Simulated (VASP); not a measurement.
# ScB2 (P6/mmm) in VASP: further runs, part 2 of 2

VASP 6.6.1. Earlier steps stand in the parts before.

## (4) Relaxation of shape and atoms at fixed volume, r2SCAN (volume scaled by 1.06)

Contents of POSCAR:

```
ScB2
1.0
    3.2017360651      0.0000000000      0.0000000000
   -1.6008680326      2.7727847686      0.0000000000
    0.0000000000      0.0000000000      3.6006349976
Sc B
1 2
Direct
    0.0000000000      0.0000000000      0.0000000000
    0.3333333333      0.6666666667      0.5000000000
    0.6666666667      0.3333333333      0.5000000000
```

Contents of INCAR.step1:

```
PREC = Accurate
ENCUT = 600
ISMEAR = 0
SIGMA = 0.1
LREAL = F
LASPH = T
NELM = 100
GGA = PE
ALGO = Normal
EDIFF = 1E-4
LWAVE = T
LCHARG = F
```

Contents of INCAR.step2:

```
PREC = Accurate
ENCUT = 600
EDIFF = 1E-6
ISMEAR = 0
SIGMA = 0.1
LREAL = F
LASPH = T
NELM = 100
ALGO = Normal
ISIF = 4
LWAVE = F
LCHARG = F
METAGGA = R2SCAN
LMIXTAU = T
IBRION = 2
NSW = 50
EDIFFG = -0.01
ISTART = 1
```

Contents of KPOINTS:

```
regular mesh
0
Gamma
  15 15 12
```

Potentials or basis: VASP PAW PBE potentials, release 64 (Sc_sv, B).

Launch:

```
$ cat potpaw_PBE.64/Sc_sv/POTCAR potpaw_PBE.64/B/POTCAR > POTCAR
$ cp INCAR.step1 INCAR
$ mpirun -np 1 vasp_std > vasp.out
$ cp INCAR.step2 INCAR
$ mpirun -np 1 vasp_std > vasp.out
```

OUTCAR:

```text
PREC = Accurate
   ENCUT = 600
   EDIFF = 1E-6
   ISMEAR = 0
   LREAL = F
   LASPH = T
   NELM = 100
   ISIF = 4
   METAGGA = R2SCAN
   IBRION = 2
   NSW = 50
   EDIFFG = -0.01
   ISTART = 1

 ion  position               nearest neighbor table
   1  0.000  0.000  0.000-   2 2.58   3 2.58   2 2.58   3 2.58   3 2.58   3 2.58   2 2.58   2 2.58
                             3 2.58   3 2.58   2 2.58   2 2.58
   2  0.333  0.667  0.500-   3 1.85   3 1.85   3 1.85   1 2.58   1 2.58   1 2.58   1 2.58   1 2.58
                             1 2.58
   3  0.667  0.333  0.500-   2 1.85   2 1.85   2 1.85   1 2.58   1 2.58   1 2.58   1 2.58   1 2.58
                             1 2.58

  LATTYP: Found a hexagonal cell.
 ALAT       =     3.2017360651
 C/A-ratio  =     1.1245883247

  Lattice vectors:

 A1 = (   3.2017360651,   0.0000000000,   0.0000000000)
 A2 = (  -1.6008680326,   2.7727847686,   0.0000000000)
 A3 = (   0.0000000000,   0.0000000000,   3.6006349976)

Analysis of symmetry for initial positions (statically):
=====================================================================
 Subroutine PRICEL returns:
 Original cell was already a primitive cell.

 Routine SETGRP: Setting up the symmetry group for a
 hexagonal supercell.

 Subroutine GETGRP returns: Found 24 space group operations
 (whereof 24 operations were pure point group operations)
 out of a pool of 24 trial point group operations.

The static configuration has the point symmetry D_6h.

Analysis of symmetry for dynamics (positions and initial velocities):
=====================================================================
 Subroutine PRICEL returns:
 Original cell was already a primitive cell.

 Routine SETGRP: Setting up the symmetry group for a
 hexagonal supercell.

 Subroutine GETGRP returns: Found 24 space group operations
 (whereof 24 operations were pure point group operations)
 out of a pool of 24 trial point group operations.

The dynamic configuration has the point symmetry D_6h.

[... 177 lines left out ...]
    total drift:                               -0.000000      0.000000      0.000000

  FREE ENERGIE OF THE ION-ELECTRON SYSTEM (eV)
  ---------------------------------------------------
  free  energy   TOTEN  =       -28.6996175757 eV

  energy  without entropy=      -28.6951274543  energy(sigma->0) =      -28.69737252

--------------------------------------- Ionic step        2  -------------------------------------------

 number of electron      17.0000001 magnetization

 Free energy of the ion-electron system (eV)
  ---------------------------------------------------
  ext. energy  EPLUGINS =         0.00000000
  ---------------------------------------------------
  free energy    TOTEN  =       -28.69991789 eV

  energy without entropy =      -28.69534061  energy(sigma->0) =      -28.69762925

 E-fermi :   5.7623     XC(G=0): -12.4005

 val. band max:        5.7571721794   @ k =   0.2667   0.0667   0.3333
 cond. band min:       5.7673003121   @ k =   0.3333   0.1333   0.1667
 fundamental gap:      0.0101281327
 Fermi energy:         5.7623243586

 k-point     1 :       0.0000    0.0000    0.0000
  band No.  band energies     occupation
      1     -44.9898      2.00000
      2     -22.7299      2.00000
      3     -22.4570      2.00000
      4     -22.4570      2.00000
      5      -6.5233      2.00000
      6       3.7781      2.00000
      7       4.8384      2.00000
      8       4.8384      2.00000
      9       5.3834      2.00000
     10       9.7269      0.00000
     11       9.7269      0.00000
     12      10.4593      0.00000
[... 331 lines left out ...]
 k-point    24 :       0.4000    0.2000    0.0000
  band No.  band energies     occupation
      1     -44.9289      2.00000
      2     -22.8346      2.00000
      3     -22.6488      2.00000
      4     -22.6440      2.00000
      5      -2.2661      2.00000
      6      -1.7129      2.00000
      7       1.3255      2.00000
      8       4.2002      2.00000
      9       6.4226      0.00000
     10       7.3613      0.00000
     11       9.4550      0.00000
     12      10.4520      0.00000

 [... further k-points ...]
[... 5 lines left out ...]
  --------------------------------------------------------------------------------------
  -------------------------------------------------------------------------------------
  Total       -1.8673891     -1.8673891     -1.8939948      0.0000000      0.0000000      0.0000000
  in kB      -93.5975776    -93.5975776    -94.9311130      0.0000000      0.0000000      0.0000000
  external PRESSURE =     -94.0420894 kB  Pullay stress =       0.0000000 kB

 VOLUME and BASIS-vectors are now :
 -----------------------------------------------------------------------------
  energy-cutoff  :      600.00
  volume of cell :       31.97
      direct lattice vectors                 reciprocal lattice vectors
     3.197453804  0.000000000 -0.000000000     0.312748850  0.180565633  0.000000000
    -1.598726902  2.769076221  0.000000000    -0.000000000  0.361131265  0.000000000
    -0.000000000 -0.000000000  3.610285918     0.000000000 -0.000000000  0.276986372

 POSITION                                       TOTAL-FORCE (eV/Angst)
 -----------------------------------------------------------------------------------
      3.19745      0.00000      3.61029         0.000000      0.000000      0.000000
     -0.00000      1.84605      1.80514        -0.000000      0.000000      0.000000
      1.59873      0.92303      1.80514         0.000000     -0.000000     -0.000000
 -----------------------------------------------------------------------------------
    total drift:                                0.000000      0.000000      0.000000

  FREE ENERGIE OF THE ION-ELECTRON SYSTEM (eV)
  ---------------------------------------------------
  free  energy   TOTEN  =       -28.6999178920 eV

  energy  without entropy=      -28.6953406103  energy(sigma->0) =      -28.69762925

 reached required accuracy - stopping structural energy minimisation
```

OSZICAR.step1:

```text
N       E                     dE             d eps       ncg     rms          rms(c)
DAV:   1     0.128060152659E+03    0.12806E+03   -0.82698E+03  4552   0.157E+03
DAV:   2    -0.159841098842E+02   -0.14404E+03   -0.13998E+03  4616   0.438E+02
DAV:   3    -0.254082083574E+02   -0.94241E+01   -0.88202E+01  7468   0.104E+02
DAV:   4    -0.256273948682E+02   -0.21919E+00   -0.21783E+00  7100   0.124E+01
DAV:   5    -0.256294900015E+02   -0.20951E-02   -0.20934E-02  5904   0.111E+00    0.107E+01
DAV:   6    -0.221860002403E+02    0.34435E+01   -0.10588E+01  7624   0.384E+01    0.381E+00
DAV:   7    -0.221257235993E+02    0.60277E-01   -0.86473E-01  7624   0.853E+00    0.185E+00
DAV:   8    -0.221317768358E+02   -0.60532E-02   -0.22787E-01  7524   0.725E+00    0.905E-01
DAV:   9    -0.221145866241E+02    0.17190E-01   -0.14585E-01  7632   0.507E+00    0.258E-01
DAV:  10    -0.221128060427E+02    0.17806E-02   -0.13030E-02  7668   0.147E+00    0.849E-02
DAV:  11    -0.221127111059E+02    0.94937E-04   -0.51650E-04  7256   0.350E-01
   1 F= -.22112711E+02 E0= -.22110181E+02  d E =-.506013E-02
```

It took 7.6 min on 1 thread of Intel Xeon Platinum 8375C at 2.90GHz (Ice Lake), shared host; peak memory 0.25 GiB.

Results:

| Item | Value |
| --- | --- |
| Free energy | -28.6999 eV |
| Energy gained by relaxing | 0.1 meV/atom |
| Ionic steps | 2 |
| Pressure after relaxing | -9.4 GPa |

The path:
| step | energy change (eV) | largest force (eV/Å) | pressure (GPa) | volume (Å³) |
| --- | --- | --- | --- | --- |
| 1 | 0.0000 | 0.0000 | -9.50 | 31.97 |
| 2 | -0.0003 | 0.0000 | -9.40 | 31.97 |

Final structure:
```
Sc B
1.0
     3.19745    0.00000    0.00000
    -1.59873    2.76908    0.00000
     0.00000    0.00000    3.61029
Sc B
1 2
Direct
  0.00000 0.00000 0.00000
  0.33333 0.66667 0.50000
  0.66667 0.33333 0.50000
```

Caveat: the cell differs from its parent crystal (volume scaled by 1.06); the PAW data sets were made with another functional, which shifts forces and pressure a little.
